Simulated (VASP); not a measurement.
# A vacancy on the Sn site in SnPHO3, part 14 of 17

How easily does a vacancy on the Sn site form in SnPHO3? The host is relaxed first, then a supercell is run with and without the defect. The start is a cell from a database of measured crystal structures.

VASP 6.6.1, plane waves and PAW; the level of theory is named at each step.

So far. Step 15 (Relax the defect, with spin, charge 2): The 3 first neighbours (O) lie 2.19 Å from the site on average (2.16 to 2.22) in the perfect crystal and 2.87 Å on average after the relaxation (+31.4 %, spread from 2.78 to 3.03 Å).

### 16. Relaxing the defect, charge -2

This step: PBEsol; plane waves and PAW (Sn, P, O, H) (VASP 6.6.1).

This cell carries charge -2, set by NELECT and balanced by a uniform background.

File INCAR:

```
SYSTEM = Sn3P4H4O12
PREC = Normal
ENCUT = 400
EDIFF = 1E-05
NELM = 120
ISMEAR = 0
SIGMA = 0.05
LREAL = Auto
ALGO = Fast
GGA = PS
NELECT = 110
NBANDS = 78
LORBIT = 11
LWAVE = True
LCHARG = .FALSE.
NCORE = 4
LASPH = .TRUE.
IBRION = 2
NSW = 50
ISIF = 2
EDIFFG = -0.03
POTIM = 0.4
MAXMIX = 40
ISYM = 0
```

File POSCAR:

```
Sn3P4H4O12
1.0
    3.5198677283     -6.0019108099     -0.0608272727
    3.5198677283      6.0019108099     -0.0608272727
   -4.9286754234      0.0000000000      8.0123231586
Sn P O H
3 4 12 4
Direct
    0.9637650000      0.2339792000      0.7746734200
    0.2339792000      0.9637650000      0.0246734200
    0.2339792000      0.9637650000      0.5246734200
    0.3747892600      0.6486256500      0.1954228600
    0.3619746800      0.6346825000      0.6965400600
    0.6346825000      0.3619746800      0.4465400600
    0.6346825000      0.3619746800      0.9465400600
    0.2066363100      0.6030379400      0.2865874500
    0.2026789600      0.5963559300      0.7883983700
    0.5984590100      0.2035646300      0.0421739600
    0.5963559300      0.2026789600      0.5383983700
    0.4300106000      0.8591836700      0.1652734300
    0.4300106000      0.8591836700      0.6652734300
    0.8531616700      0.4253703900      0.4178154900
    0.8591836700      0.4300106000      0.9152734300
    0.2425996500      0.3900313300      0.0382652800
    0.2401117200      0.3930998000      0.5375001600
    0.3861270000      0.2416146800      0.2904093200
    0.3900313300      0.2425996500      0.7882652800
    0.5971475100      0.7068709800      0.3084144400
    0.5971475100      0.7068709800      0.8084144400
    0.7068709800      0.5971475100      0.0584144400
    0.7068709800      0.5971475100      0.5584144400
```

File KPOINTS:

```
Automatic mesh
0
Gamma
2 2 2
0 0 0
```

The projector-augmented-wave data sets are Sn, P, O and H (PBE family, release 64).

Command:

```sh
$ mpirun -np 4 vasp_std
```

What it wrote:

```text
[... set-up lines as in an earlier step ...]
 entering main loop
       N       E                     dE             d eps       ncg     rms          rms(c)
DAV:   1     0.608213096302E+03    0.60821E+03   -0.45917E+04  1248   0.102E+03
DAV:   2    -0.102309086195E+03   -0.71052E+03   -0.68039E+03  1548   0.263E+02
DAV:   3    -0.159793265724E+03   -0.57484E+02   -0.56879E+02  1496   0.797E+01
DAV:   4    -0.160829301042E+03   -0.10360E+01   -0.10306E+01  1576   0.108E+01
DAV:   5    -0.160854828637E+03   -0.25528E-01   -0.25491E-01  1568   0.155E+00BRMIX: very serious problems
 the old and the new charge density differ
 old charge density:   108.00000 new  110.00000
    0.406E+01
RMM:   6    -0.141265329472E+03    0.19589E+02   -0.61498E+01  1248   0.233E+01    0.184E+01
RMM:   7    -0.140943313622E+03    0.32202E+00   -0.59291E+00  1248   0.667E+00    0.871E+00
RMM:   8    -0.140666635131E+03    0.27668E+00   -0.11801E+00  1248   0.367E+00    0.106E+00
RMM:   9    -0.140692700190E+03   -0.26065E-01   -0.34503E-01  1360   0.139E+00    0.508E-01
[...]
RMM:  13    -0.140703151788E+03   -0.28197E-03   -0.78452E-04  1252   0.860E-02    0.260E-02
RMM:  14    -0.140703188629E+03   -0.36841E-04   -0.27197E-04  1352   0.415E-02    0.152E-02
RMM:  15    -0.140703198332E+03   -0.97035E-05   -0.35166E-05   969   0.181E-02
   1 F= -.14070320E+03 E0= -.14070320E+03  d E =-.140703E+03
[... from here on, the cycles between the ionic steps are left out ...]
   2 F= -.13678904E+03 E0= -.13678904E+03  d E =0.391416E+01
   5 F= -.14150707E+03 E0= -.14150707E+03  d E =-.151137E+00
   9 F= -.14166064E+03 E0= -.14166064E+03  d E =-.593460E-01
  13 F= -.14175488E+03 E0= -.14175488E+03  d E =-.392615E-01
  17 F= -.14181577E+03 E0= -.14181577E+03  d E =-.482415E-01
  21 F= -.14192308E+03 E0= -.14192308E+03  d E =-.270500E-01
  25 F= -.14196892E+03 E0= -.14196892E+03  d E =-.101043E-01
  29 F= -.14199030E+03 E0= -.14199030E+03  d E =-.175311E-01
  33 F= -.14201533E+03 E0= -.14201533E+03  d E =-.155436E-01
  37 F= -.14202976E+03 E0= -.14202976E+03  d E =-.129034E-01
  41 F= -.14204874E+03 E0= -.14204874E+03  d E =-.709270E-02
  45 F= -.14206148E+03 E0= -.14206148E+03  d E =-.352621E-02
  49 F= -.14206802E+03 E0= -.14206802E+03  d E =-.654489E-02
  50 F= -.14207153E+03 E0= -.14207153E+03  d E =-.350851E-02
 trial-energy change:   -0.003509  1 .order   -0.003585   -0.004767   -0.002403
 step:   0.6247(harm=  0.6247)  dis= 0.00959  next Energy=  -142.072830 (dE=-0.481E-02)
 writing wavefunctions
```

Elapsed: 5 min, on 4 MPI ranks of Intel Xeon 6975P-C (Granite Rapids), shared host; peak memory 0.64 GiB.

Parts of OUTCAR (step 16):

```text
 ion  position               nearest neighbor table
   1  0.964  0.234  0.775-  15 2.16   9 2.18  16 2.22  11 2.76   5 3.27
   2  0.234  0.964  0.025-  12 2.16  10 2.18  18 2.24   9 2.76   7 3.27
   3  0.234  0.964  0.525-  13 2.16  11 2.18  19 2.22   8 2.76   6 3.27
   4  0.375  0.649  0.195-  20 1.39  12 1.45  16 1.57   8 1.59
   5  0.362  0.635  0.697-  21 1.42  17 1.53  13 1.53   9 1.55   1 3.27
   6  0.635  0.362  0.447-  23 1.42  14 1.49  18 1.54  11 1.55   3 3.27
   7  0.635  0.362  0.947-  22 1.42  15 1.53  19 1.54  10 1.57   2 3.27
   8  0.207  0.603  0.287-   4 1.59   3 2.76
   9  0.203  0.596  0.788-   5 1.55   1 2.18   2 2.76
  10  0.598  0.204  0.042-   7 1.57   2 2.18
  11  0.596  0.203  0.538-   6 1.55   3 2.18   1 2.76
  12  0.430  0.859  0.165-   4 1.45   2 2.16
  13  0.430  0.859  0.665-   5 1.53   3 2.16
  14  0.853  0.425  0.418-   6 1.49
  15  0.859  0.430  0.915-   7 1.53   1 2.16
[...]
22  0.707  0.597  0.058-   7 1.42
  23  0.707  0.597  0.558-   6 1.42

 k-point     1 :       0.0000    0.0000    0.0000
  band No.  band energies     occupation
    ...
     51       0.1474      2.00000
     52       0.3168      2.00000
     53       0.6296      2.00000
     54       0.7016      2.00000
     55       1.1203      2.00000
     56       5.1063      0.00000
     57       5.2223      0.00000
     58       5.4265      0.00000
     59       6.2647      0.00000
     60       6.5993      0.00000
    ...

  Total        6.9198913      7.3065398      7.4626784      0.2095322     -0.3264555     -0.9450322
  in kB       33.1014408     34.9509819     35.6978740      1.0023014     -1.5616064     -4.5205806
  external PRESSURE =      34.5834322 kB  Pullay stress =       0.0000000 kB

 POSITION                                       TOTAL-FORCE (eV/Angst)
 -----------------------------------------------------------------------------------
      0.43598     -4.32449      6.05089        -0.031990     -0.004454      0.002676
      4.18739      4.27437      0.20245         0.027365      0.052453      0.062424
      1.48370      4.13972      3.80750         0.026836      0.033566     -0.019000
      2.60198      1.66394      1.50663         0.000616      0.046576     -0.013675
      0.00943      1.59676      5.48352         0.008422     -0.029822      0.008294
      1.34956     -1.62016      3.64453        -0.026438     -0.000300      0.080505
     -1.18905     -1.59391      7.47128         0.176571     -0.018800     -0.003953
      1.61216      2.55507      2.24430         0.017436     -0.023757      0.057793
     -1.05352      2.39752      6.31370        -0.010687     -0.013768      0.080308
      2.70295     -2.34295      0.31956        -0.045388     -0.033791     -0.030190
      0.28842     -2.54731      4.28859        -0.020249     -0.024666     -0.038089
      3.91623      2.37974      1.14598         0.001333      0.007730      0.013113
      1.22280      2.51582      5.19383         0.076937     -0.064957     -0.077928
      2.72379     -2.24670      3.54821         0.073118      0.026313      0.048507
[...]
-----------------------------------------------------------------------------------
    total drift:                               -0.000505      0.006280      0.013696

  FREE ENERGIE OF THE ION-ELECTRON SYSTEM (eV)
  ---------------------------------------------------
  free  energy   TOTEN  =      -142.0715314808 eV

  energy  without entropy=     -142.0715314808  energy(sigma->0) =     -142.07153148

[... 4 parts as in an earlier step ...]

[... 11 further parts left out ...]
[key lines of the parts left out:]
E-fermi :   1.6529
```

CONTCAR:

```
Sn3P4H4O12
   1.00000000000000
     3.5198677282999999   -6.0019108099000000   -0.0608272727000000
     3.5198677282999999    6.0019108099000000   -0.0608272727000000
    -4.9286754233999996    0.0000000000000000    8.0123231585999992
  Sn              P               O               H
     3     4    12     4
Direct
     0.9572686299450387    0.2367495027972221    0.7642627549571006
     0.2630093575070679    0.9751778006102853    0.0346678588160975
     0.2044347075351627    0.8941690945267859    0.4835453558804356
     0.3680312279036589    0.6452667836551705    0.1957313789838229
     0.3526350078871633    0.6186773157071973    0.6917599103518419
     0.6506200071170208    0.3806785077886642    0.4626951124258835
     0.6219235339614634    0.3563564294352128    0.9399000149094109
     0.2168299055699494    0.6425386552021054    0.2866295705446440
     0.2066321946395540    0.6060909823669725    0.7941684691461720
     0.6114894386245215    0.2211219295960858    0.0462050153802402
     0.6323851705942599    0.2079685500572046    0.5416284421585092
     0.4652443327577178    0.8617417420503268    0.1531012064286263
     0.4246971040296970    0.8438672187609185    0.6578610071665226
     0.8916160521543035    0.5172849711643179    0.4535398715281116
     0.8401277329000909    0.4246153832236713    0.9002368713120634
     0.2316600964662885    0.3907217136736585    0.0407866939821946
     0.2266284635521030    0.3686480160218946    0.5468356482058395
     0.4109496395197926    0.2373333194882653    0.2939028651066688
     0.3680196370415943    0.2210279652056407    0.7895313272947470
     0.5935840506598391    0.7001972950602582    0.3080363550945567
     0.5947963860375016    0.7101006961234901    0.8116893511209876
     0.7018639896022421    0.5979731475700977    0.0496880511946667
     0.6468091039939723    0.5652279199145605    0.5699518980108468
```

The steps of the relaxation (22 of 50):

| step | energy less that of the first step (eV) | largest force (eV/Å) |
| --- | --- | --- |
| 1 | 0.0000 | 7.6784 |
| 3 | -0.6505 | 1.3503 |
| 6 | -0.8039 | 1.2516 |
| 8 | -0.8981 | 1.1241 |
| 10 | -0.9676 | 0.9302 |
| 13 | -1.0517 | 0.7457 |
| 15 | -1.0912 | 0.7656 |
| 17 | -1.1126 | 1.3228 |
| 20 | -1.1928 | 0.6539 |
| 22 | -1.2418 | 0.5252 |
| 24 | -1.2556 | 0.3198 |
| 27 | -1.2762 | 0.3699 |
| 29 | -1.2871 | 0.3700 |
| 31 | -1.2966 | 0.3563 |
| 34 | -1.3039 | 0.6947 |
| 36 | -1.3224 | 0.2570 |
| 38 | -1.3355 | 0.1719 |
| 41 | -1.3455 | 0.3596 |
| 43 | -1.3548 | 0.2617 |
| 45 | -1.3583 | 0.2651 |
| 48 | -1.3632 | 0.5874 |
| 50 | -1.3683 | 0.1776 |

The atoms that moved most (Å):

| atom | dx | dy | dz | length |
| --- | --- | --- | --- | --- |
| O14 | 0.283 | 0.321 | 0.278 | 0.510 |
| Sn3 | -0.146 | -0.240 | -0.324 | 0.429 |
| H23 | -0.381 | 0.169 | 0.098 | 0.428 |
| O12 | 0.193 | -0.196 | -0.100 | 0.293 |
| O8 | 0.175 | 0.176 | -0.003 | 0.248 |
| O11 | 0.130 | -0.184 | 0.023 | 0.227 |
| O17 | -0.180 | -0.066 | 0.077 | 0.206 |
| O18 | 0.055 | -0.175 | 0.027 | 0.185 |

The relaxed structure:

```
Sn P O H
1.0
     3.51987   -6.00191   -0.06083
     3.51987    6.00191   -0.06083
    -4.92868    0.00000    8.01232
Sn P O H
3 4 12 4
Direct
  0.95727 0.23675 0.76426
  0.26301 0.97518 0.03467
  0.20443 0.89417 0.48355
  0.36803 0.64527 0.19573
  0.35263 0.61868 0.69176
  0.65062 0.38068 0.46270
  0.62192 0.35636 0.93990
  0.21683 0.64254 0.28663
  0.20663 0.60609 0.79417
  0.61149 0.22112 0.04621
  0.63239 0.20797 0.54163
  0.46524 0.86174 0.15310
  0.42470 0.84387 0.65786
  0.89162 0.51728 0.45354
  0.84013 0.42462 0.90024
  0.23166 0.39072 0.04079
  0.22663 0.36865 0.54684
  0.41095 0.23733 0.29390
  0.36802 0.22103 0.78953
  0.59358 0.70020 0.30804
  0.59480 0.71010 0.81169
  0.70186 0.59797 0.04969
  0.64681 0.56523 0.56995
```

The run used up its steps with a largest force of 0.18 eV/Å at its last finished step, so it is continued.

(Continued in part 15 of 17.)

[Lines on the potential files, build, host, timing and source positions are cut from VASP's logs without a mark.]

[Logs are printed without paths, hosts, clocks, repeated set-up lines and the standing remarks that a program may print on its own settings, such as how far it seeks lower states.]

[Hosts, paths, dates, database ids (printed as entryN), source tags and the programs' standing remarks are cut or masked in the printed files.]

[In band tables of VASP the shares of atoms and orbitals are scaled to a sum of 1 inside the atoms' spheres.]

[Runs that stopped without an error message from VASP are left out.]
